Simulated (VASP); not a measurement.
# TiPd (Pm-3m) in VASP: settings compared

Aim: see how the results for TiPd move with the level of theory and the settings. Levels: PBE+D4+U, vdW-DF2. Tasks: band structure.

Program: VASP 6.6.1. These are calculated values, not measurements. Logs are shortened: lines on timing, memory, paths and dates and some standing lists are left out, and cuts for length are marked.

## Step 1: The undisturbed crystal

Symmetry: Pm-3m, No. 221, cubic system. Conventional cell: a = 3.180 Å, b = 3.180 Å, c = 3.180 Å, α = 90.00°, β = 90.00°, γ = 90.00°. Pd (site symmetry m-3m) has 8 Ti at 2.75 Å as nearest neighbours. Around Ti (site symmetry m-3m) lie 8 Pd at 2.75 Å.

## Step 2: Band structure, PBE+D4+U (volume scaled by 0.96)

INCAR

```
  PREC = Accurate
  ENCUT = 520
  EDIFF = 1E-6
  ISMEAR = 0
  SIGMA = 0.05
  LREAL = False
  LASPH = True
  NELM = 100
  ALGO = Normal
  ISIF = 2
  LWAVE = False
  LCHARG = False
  LMAXMIX = 4
  LDAU = True
  LDAUTYPE = 2
  LDAUL = 2 2
  LDAUU = 2 4.5
  LDAUJ = 0 0
  LDAUPRINT = 1
  GGA = PE
  IVDW = 13
  NBANDS = 18
```

KPOINTS

```
Automatic mesh
0
Gamma
  8 8 8
```

POSCAR

```
TiPd
3.137
    1.000006936085      0.000000000000      0.000000000000
    0.000000000000      1.000006936085      0.000000000000
    0.000000000000      0.000000000000      1.000006936085
Pd Ti
1 1
Direct
    0.0000000000      0.0000000000      0.0000000000
    0.5000000000      0.5000000000      0.5000000000
```

KPOINTS_OPT

```
path GXMGRX,MR
10
line-mode
reciprocal
 0.0000000000  0.0000000000  0.0000000000  G
 0.0000000000  0.5000000000  0.0000000000  X

 0.0000000000  0.5000000000  0.0000000000  X
 0.5000000000  0.5000000000  0.0000000000  M

 0.5000000000  0.5000000000  0.0000000000  M
 0.0000000000  0.0000000000  0.0000000000  G

 0.0000000000  0.0000000000  0.0000000000  G
 0.5000000000  0.5000000000  0.5000000000  R

 0.5000000000  0.5000000000  0.5000000000  R
 0.0000000000  0.5000000000  0.0000000000  X

 0.5000000000  0.5000000000  0.0000000000  M
 0.5000000000  0.5000000000  0.5000000000  R
```

Potentials or basis: VASP PAW PBE potentials, release 54 (Pd, Ti_sv).

Launch:

```bash
cat potpaw_PBE.54/Pd/POTCAR potpaw_PBE.54/Ti_sv/POTCAR > POTCAR
mpirun -np 1 vasp_std > vasp.out
```

OUTCAR:

```text
PREC = Accurate
   ENCUT = 520
   EDIFF = 1E-6
   ISMEAR = 0
   LREAL = False
   LASPH = True
   NELM = 100
   ISIF = 2
   GGA = PE
   IVDW = 13

 ion  position               nearest neighbor table
   1  0.000  0.000  0.000-   2 2.72   2 2.72   2 2.72   2 2.72   2 2.72   2 2.72   2 2.72   2 2.72

   2  0.500  0.500  0.500-   1 2.72   1 2.72   1 2.72   1 2.72   1 2.72   1 2.72   1 2.72   1 2.72

  LATTYP: Found a simple cubic cell.
 ALAT       =     3.1370217585

  Lattice vectors:

 A1 = (   3.1370217585,   0.0000000000,   0.0000000000)
 A2 = (   0.0000000000,   3.1370217585,   0.0000000000)
 A3 = (   0.0000000000,   0.0000000000,   3.1370217585)

Analysis of symmetry for initial positions (statically):
=====================================================================
 Subroutine PRICEL returns:
 Original cell was already a primitive cell.

 Routine SETGRP: Setting up the symmetry group for a
 simple cubic supercell.

 Subroutine GETGRP returns: Found 48 space group operations
 (whereof 48 operations were pure point group operations)
 out of a pool of 48 trial point group operations.

The static configuration has the point symmetry O_h .

Analysis of symmetry for dynamics (positions and initial velocities):
=====================================================================
 Subroutine PRICEL returns:
 Original cell was already a primitive cell.

 Routine SETGRP: Setting up the symmetry group for a
 simple cubic supercell.

 Subroutine GETGRP returns: Found 48 space group operations
 (whereof 48 operations were pure point group operations)
 out of a pool of 48 trial point group operations.

The dynamic configuration has the point symmetry O_h .

 Subroutine INISYM returns: Found 48 space group operations
 (whereof 48 operations are pure point group operations),
 and found     1 'primitive' translations

----------------------------------------------------------------------------------------

                                     Primitive cell

  volume of cell :      30.8711

  direct lattice vectors                    reciprocal lattice vectors
     3.137021758  0.000000000  0.000000000     0.318773690  0.000000000  0.000000000
     0.000000000  3.137021758  0.000000000     0.000000000  0.318773690  0.000000000
     0.000000000  0.000000000  3.137021758     0.000000000  0.000000000  0.318773690

  length of vectors
     3.137021758  3.137021758  3.137021758     0.318773690  0.318773690  0.318773690

  position of ions in fractional coordinates (direct lattice)
     0.000000000  0.000000000  0.000000000
     0.500000000  0.500000000  0.500000000

  ion indices of the primitive-cell ions
   primitive index   ion index
                 1           1
                 2           2

----------------------------------------------------------------------------------------

 KPOINTS: Automatic mesh

Automatic generation of k-mesh.
 Grid dimensions read from file:
 generate k-points for:    8    8    8

 Generating k-lattice:

  Cartesian coordinates                     Fractional coordinates (reciprocal lattice)
     0.039846711  0.000000000  0.000000000     0.125000000  0.000000000  0.000000000
     0.000000000  0.039846711  0.000000000     0.000000000  0.125000000  0.000000000
     0.000000000  0.000000000  0.039846711     0.000000000  0.000000000  0.125000000

  Length of vectors
     0.039846711  0.039846711  0.039846711

  Shift w.r.t. Gamma in fractional coordinates (k-lattice)
[... 99 lines left out ...]
  ext. energy  EPLUGINS =         0.00000000
  ---------------------------------------------------
  free energy    TOTEN  =       -12.72386719 eV

  energy without entropy =      -12.72291435  energy(sigma->0) =      -12.72339077

atom =   1  type =  1  l = 2

 onsite density matrix

spin component  1

  0.8634 -0.0000  0.0000  0.0000  0.0000
 -0.0000  0.8634  0.0000  0.0000 -0.0000
  0.0000  0.0000  0.8878 -0.0000 -0.0000
  0.0000  0.0000 -0.0000  0.8634 -0.0000
  0.0000 -0.0000 -0.0000 -0.0000  0.8878

spin component  2

  0.8634 -0.0000  0.0000  0.0000  0.0000
 -0.0000  0.8634  0.0000  0.0000 -0.0000
  0.0000  0.0000  0.8878 -0.0000 -0.0000
  0.0000  0.0000 -0.0000  0.8634 -0.0000
  0.0000 -0.0000 -0.0000 -0.0000  0.8878

 occupancies and eigenvectors

  o =  0.8634  v =  0.0000 -0.9227  0.0000  0.3854 -0.0000  0.0000  0.0000  0.0000  0.0000  0.0000      0.0000  0.0000  0.0000  0.0000  0.0000  0.0000  0.0000  0.0000  0.0000  0.0000
  o =  0.8634  v =  0.0000  0.0000  0.0000  0.0000  0.0000  0.0000 -0.9227  0.0000  0.3854 -0.0000      0.0000  0.0000  0.0000  0.0000  0.0000  0.0000  0.0000  0.0000  0.0000  0.0000
  o =  0.8634  v =  0.0000  0.0000  0.0000  0.0000  0.0000  1.0000  0.0000  0.0000  0.0000  0.0000      0.0000  0.0000  0.0000  0.0000  0.0000  0.0000  0.0000  0.0000  0.0000  0.0000
  o =  0.8634  v =  1.0000  0.0000  0.0000  0.0000  0.0000  0.0000  0.0000  0.0000  0.0000  0.0000      0.0000  0.0000  0.0000  0.0000  0.0000  0.0000  0.0000  0.0000  0.0000  0.0000
  o =  0.8634  v =  0.0000 -0.3854  0.0000 -0.9227 -0.0000  0.0000  0.0000  0.0000  0.0000  0.0000      0.0000  0.0000  0.0000  0.0000  0.0000  0.0000  0.0000  0.0000  0.0000  0.0000
  o =  0.8634  v =  0.0000  0.0000  0.0000  0.0000  0.0000  0.0000 -0.3854  0.0000 -0.9227 -0.0000      0.0000  0.0000  0.0000  0.0000  0.0000  0.0000  0.0000  0.0000  0.0000  0.0000
  o =  0.8878  v =  0.0000 -0.0000 -1.0000 -0.0000 -0.0079  0.0000  0.0000  0.0000  0.0000  0.0000      0.0000  0.0000  0.0000  0.0000  0.0000  0.0000  0.0000  0.0000  0.0000  0.0000
  o =  0.8878  v =  0.0000  0.0000  0.0000  0.0000  0.0000  0.0000 -0.0000 -1.0000 -0.0000 -0.0079      0.0000  0.0000  0.0000  0.0000  0.0000  0.0000  0.0000  0.0000  0.0000  0.0000
  o =  0.8878  v =  0.0000  0.0000  0.0000  0.0000  0.0000  0.0000 -0.0000 -0.0079 -0.0000  1.0000      0.0000  0.0000  0.0000  0.0000  0.0000  0.0000  0.0000  0.0000  0.0000  0.0000
  o =  0.8878  v =  0.0000 -0.0000 -0.0079 -0.0000  1.0000  0.0000  0.0000  0.0000  0.0000  0.0000      0.0000  0.0000  0.0000  0.0000  0.0000  0.0000  0.0000  0.0000  0.0000  0.0000

atom =   2  type =  2  l = 2

 onsite density matrix

spin component  1

  0.2074  0.0000 -0.0000 -0.0000  0.0000
  0.0000  0.2074 -0.0000  0.0000 -0.0000
 -0.0000 -0.0000  0.0962 -0.0000  0.0000
 -0.0000  0.0000 -0.0000  0.2074  0.0000
  0.0000 -0.0000  0.0000  0.0000  0.0962

spin component  2

  0.2074  0.0000 -0.0000 -0.0000  0.0000
  0.0000  0.2074 -0.0000  0.0000 -0.0000
 -0.0000 -0.0000  0.0962 -0.0000  0.0000
 -0.0000  0.0000 -0.0000  0.2074  0.0000
  0.0000 -0.0000  0.0000  0.0000  0.0962

 occupancies and eigenvectors

  o =  0.0962  v =  0.0000  0.0000 -0.9999  0.0000 -0.0119  0.0000  0.0000  0.0000  0.0000  0.0000      0.0000  0.0000  0.0000  0.0000  0.0000  0.0000  0.0000  0.0000  0.0000  0.0000
  o =  0.0962  v =  0.0000  0.0000  0.0000  0.0000  0.0000  0.0000  0.0000 -0.9999  0.0000 -0.0119      0.0000  0.0000  0.0000  0.0000  0.0000  0.0000  0.0000  0.0000  0.0000  0.0000
  o =  0.0962  v =  0.0000  0.0000  0.0000  0.0000  0.0000  0.0000 -0.0000  0.0119  0.0000 -0.9999      0.0000  0.0000  0.0000  0.0000  0.0000  0.0000  0.0000  0.0000  0.0000  0.0000
  o =  0.0962  v =  0.0000 -0.0000  0.0119  0.0000 -0.9999  0.0000  0.0000  0.0000  0.0000  0.0000      0.0000  0.0000  0.0000  0.0000  0.0000  0.0000  0.0000  0.0000  0.0000  0.0000
  o =  0.2074  v =  0.0000  0.0350  0.0000  0.9994  0.0000  0.0000  0.0000  0.0000  0.0000  0.0000      0.0000  0.0000  0.0000  0.0000  0.0000  0.0000  0.0000  0.0000  0.0000  0.0000
  o =  0.2074  v =  0.0000  0.0000  0.0000  0.0000  0.0000  0.0000  0.0350  0.0000  0.9994  0.0000      0.0000  0.0000  0.0000  0.0000  0.0000  0.0000  0.0000  0.0000  0.0000  0.0000
  o =  0.2074  v =  0.0000  0.9994  0.0000 -0.0350 -0.0000  0.0000  0.0000  0.0000  0.0000  0.0000      0.0000  0.0000  0.0000  0.0000  0.0000  0.0000  0.0000  0.0000  0.0000  0.0000
  o =  0.2074  v =  0.0000  0.0000  0.0000  0.0000  0.0000  0.0000  0.9994  0.0000 -0.0350 -0.0000      0.0000  0.0000  0.0000  0.0000  0.0000  0.0000  0.0000  0.0000  0.0000  0.0000
  o =  0.2074  v =  1.0000  0.0000  0.0000  0.0000  0.0000  0.0000  0.0000  0.0000  0.0000  0.0000      0.0000  0.0000  0.0000  0.0000  0.0000  0.0000  0.0000  0.0000  0.0000  0.0000
  o =  0.2074  v =  0.0000  0.0000  0.0000  0.0000  0.0000  1.0000  0.0000  0.0000  0.0000  0.0000      0.0000  0.0000  0.0000  0.0000  0.0000  0.0000  0.0000  0.0000  0.0000  0.0000

 number of electron      22.0000004 magnetization

 Free energy of the ion-electron system (eV)
  ---------------------------------------------------
  ext. energy  EPLUGINS =         0.00000000
  ---------------------------------------------------
  free energy    TOTEN  =        -9.57028597 eV

  energy without entropy =       -9.56901730  energy(sigma->0) =       -9.56965164

 E-fermi :  10.4494     XC(G=0): -12.5130

 val. band max:       10.3946196589   @ k =   0.3750   0.3750   0.0000
 cond. band min:      10.4679630078   @ k =   0.3750   0.0000   0.0000
 fundamental gap:      0.0733433488
 Fermi energy:        10.4494160443

 k-point     1 :       0.0000    0.0000    0.0000
  band No.  band energies     occupation
      1     -48.4867      2.00000
      2     -24.5749      2.00000
      3     -24.5749      2.00000
      4     -24.5749      2.00000
      5       2.7416      2.00000
      6       4.8199      2.00000
[... 481 lines left out ...]
      5       4.8526      2.00000
      6       5.3703      2.00000
[... 10 lines left out ...]
     17      18.5225      0.00000
     18      19.0639      0.00000

 [... further k-points ...]

------------------------ aborting loop because EDIFF is reached ----------------------------------------

  DFT-D4 for vdW energy calculation

  Edisp (eV):   -0.66708

  FORCE on cell =-STRESS in cart. coord.  units (eV):
  Direction    XX          YY          ZZ          XY          YZ          ZX
  --------------------------------------------------------------------------------------
  -------------------------------------------------------------------------------------
  Total       1.46094     1.46094     1.46094    -0.00000    -0.00000     0.00000
  in kB      75.82112    75.82112    75.82112    -0.00000    -0.00000     0.00000
  external pressure =       75.82 kB  Pullay stress =        0.00 kB

 VOLUME and BASIS-vectors are now :
 -----------------------------------------------------------------------------
  energy-cutoff  :      520.00
  volume of cell :       30.87
      direct lattice vectors                 reciprocal lattice vectors
     3.137021758  0.000000000  0.000000000     0.318773690  0.000000000  0.000000000
     0.000000000  3.137021758  0.000000000     0.000000000  0.318773690  0.000000000
     0.000000000  0.000000000  3.137021758     0.000000000  0.000000000  0.318773690

 POSITION                                       TOTAL-FORCE (eV/Angst)
 -----------------------------------------------------------------------------------
      0.00000      0.00000      0.00000         0.000000      0.000000      0.000000
      1.56851      1.56851      1.56851         0.000000      0.000000      0.000000
 -----------------------------------------------------------------------------------
    total drift:                                0.000000      0.000000     -0.000000

  FREE ENERGIE OF THE ION-ELECTRON SYSTEM (eV)
  ---------------------------------------------------
  free  energy   TOTEN  =       -10.2373684519 eV

  energy  without entropy=      -10.2360997887  energy(sigma->0) =      -10.23673412
```

It took 21 s on 1 thread of Intel Xeon 6975P-C (Granite Rapids), shared host; peak memory 0.16 GiB.

What came out:

| Property | Result |
| --- | --- |
| Free energy | -10.2374 eV |
| Pressure | 7.6 GPa |
| Band gap along the path | none (metal or under the smearing width) |
| Dispersion energy per atom | -0.334 eV |

Levels at the corners of the path, in eV from the Fermi level:
```
point  band 9  band 10  band 11  band 12  band 13  band 14
    Γ   -3.45    -3.45     0.75     0.75     2.19     2.19
    X   -3.73    -3.07    -0.77    -0.53     0.40     0.40
    X   -3.73    -3.07    -0.77    -0.53     0.40     0.40
    M   -2.35    -0.83     0.26     0.26     1.22     2.21
    M   -2.35    -0.83     0.26     0.26     1.22     2.21
    Γ   -3.45    -3.45     0.75     0.75     2.19     2.19
    Γ   -3.45    -3.45     0.75     0.75     2.19     2.19
    R   -2.30    -1.71    -1.71    -1.71     2.92     2.92
    R   -2.30    -1.71    -1.71    -1.71     2.92     2.92
    X   -3.73    -3.07    -0.77    -0.53     0.40     0.40
    M   -2.35    -0.83     0.26     0.26     1.22     2.21
    R   -2.30    -1.71    -1.71    -1.71     2.92     2.92
```

Eigenvalues of the final occupation matrices:
```tsv
site	spin	trace	eigenvalues
site 1 d	1	4.37	0.86 0.86 0.86 0.89 0.89
site 1 d	2	4.37	0.86 0.86 0.86 0.89 0.89
site 2 d	1	0.81	0.10 0.10 0.21 0.21 0.21
site 2 d	2	0.81	0.10 0.10 0.21 0.21 0.21
```

Caveat: U without spin polarisation on a metal has little footing; pairwise dispersion overbinds metals, which lowers pressure and volume; the U is typed as a test and isn't derived for this compound.

## Step 3: Band structure, vdW-DF2 (volume scaled by 0.88)

run.py

```python
from ase import Atoms
from ase.calculators.vasp import Vasp
from ase.dft.bandgap import bandgap

atoms = Atoms(
    ['Pd', 'Ti'],
    cell=[[3.0473430291, 0.0, 0.0], [0.0, 3.0473430291, 0.0], [0.0, 0.0, 3.0473430291]],
    scaled_positions=[[0.0, 0.0, 0.0], [0.5, 0.5, 0.5]],
    pbc=True,
)
calc = Vasp(
    directory='calc',
    xc='vdw-df2',
    pp='PBE',
    setups='recommended',
    prec='Accurate',
    encut=520,
    ediff=1e-07,
    ismear=1,
    sigma=0.1,
    lreal=False,
    lasph=True,
    nelm=100,
    algo='Normal',
    isif=2,
    lwave=False,
    lcharg=True,
    lmaxmix=4,
    kpts=[8, 8, 8],
    gamma=True,
)
atoms.calc = calc

print('energy (eV):', atoms.get_potential_energy())
print('free energy (eV):', atoms.get_potential_energy(force_consistent=True))
efermi = calc.get_fermi_level()
print('Fermi level (eV):', efermi)
path = atoms.cell.bandpath(npoints=60, eps=1e-4)
print('path:', path.path)
calc.set(kpts=path.kpts, reciprocal=True, icharg=11, isym=0, lcharg=False)
calc.calculate(atoms)
print('gap on the path (eV):', bandgap(calc, efermi=efermi)[0])
print('direct gap on the path (eV):', bandgap(calc, efermi=efermi, direct=True)[0])
```

Potentials or basis: VASP PAW PBE potentials, release 64 (Pd, Ti_sv).

Launch:

```bash
python run.py
```

It took 35 s on 1 thread of Intel Xeon 6975P-C (Granite Rapids), shared host; peak memory 0.28 GiB.

The run converged. Its results:

| Item | Value |
| --- | --- |
| Band gap along the path | none (metal or under the smearing width) |

Levels at the corners of the path, in eV from the Fermi level:
```csv
point,band 7,band 8,band 9,band 10,band 11,band 12,band 13,band 14,band 15
Γ,-5.97,-3.47,-3.47,-3.47,0.47,0.47,2.41,2.41,2.41
X,-3.79,-3.79,-3.59,-3.00,-1.13,-0.39,0.33,0.33,1.65
M,-4.58,-4.58,-2.18,-0.78,0.84,0.84,0.97,2.49,2.49
Γ,-5.97,-3.47,-3.47,-3.47,0.47,0.47,2.41,2.41,2.41
R,-4.92,-2.13,-2.13,-1.94,-1.94,-1.94,2.62,2.62,7.76
X,-3.79,-3.79,-3.59,-3.00,-1.13,-0.39,0.33,0.33,1.65
M,-4.58,-4.58,-2.18,-0.78,0.84,0.84,0.97,2.49,2.49
R,-4.92,-2.13,-2.13,-1.94,-1.94,-1.94,2.62,2.62,7.76
```

Caveat: the log is that of the step along the path at fixed density, whose energy, stress, charges and moments have no meaning; the PAW data sets were made with another functional, which shifts forces and pressure a little.

## Step 4: For comparison

An earlier run on the cell as given: functional PBE; potentials or basis VASP PAW PBE potentials, release 64 (Pd, Ti_sv); cutoff 520 eV; k mesh 8 × 8 × 8; occupations fermi-dirac, width 0.05 eV; no spin polarisation.

* Pressure: -0.6 GPa
* Band gap on the k mesh: none (metal or under the smearing width)

## Step 5: Summary

| task | level | potentials or basis | U | cell | smearing | pressure (GPa) |
| --- | --- | --- | --- | --- | --- | --- |
| band structure | PBE+D4+U | VASP PAW PBE potentials, release 54 (Pd, Ti_sv) | Pd d U = 2 eV, Ti d U = 4.5 eV | volume scaled by 0.96 | gaussian 0.05 eV | 7.6 |
| band structure | vdW-DF2 | VASP PAW PBE potentials, release 64 (Pd, Ti_sv) | - | volume scaled by 0.88 | methfessel-paxton 0.1 eV | - |
| single point | PBE | VASP PAW PBE potentials, release 64 (Pd, Ti_sv) | - | as given | fermi-dirac 0.05 eV | -0.6 |

Alike in all rows: no spin polarisation; k mesh 8 × 8 × 8; cutoff (eV) 520.

Caveats: U without spin polarisation on a metal has little footing (some runs); pairwise dispersion overbinds metals, which lowers pressure and volume (some runs); the U is typed as a test and isn't derived for this compound (some runs); the PAW data sets were made with another functional, which shifts forces and pressure a little (some runs).

Total energies depend on the potentials used, so only differences within one code and one set of settings carry meaning.
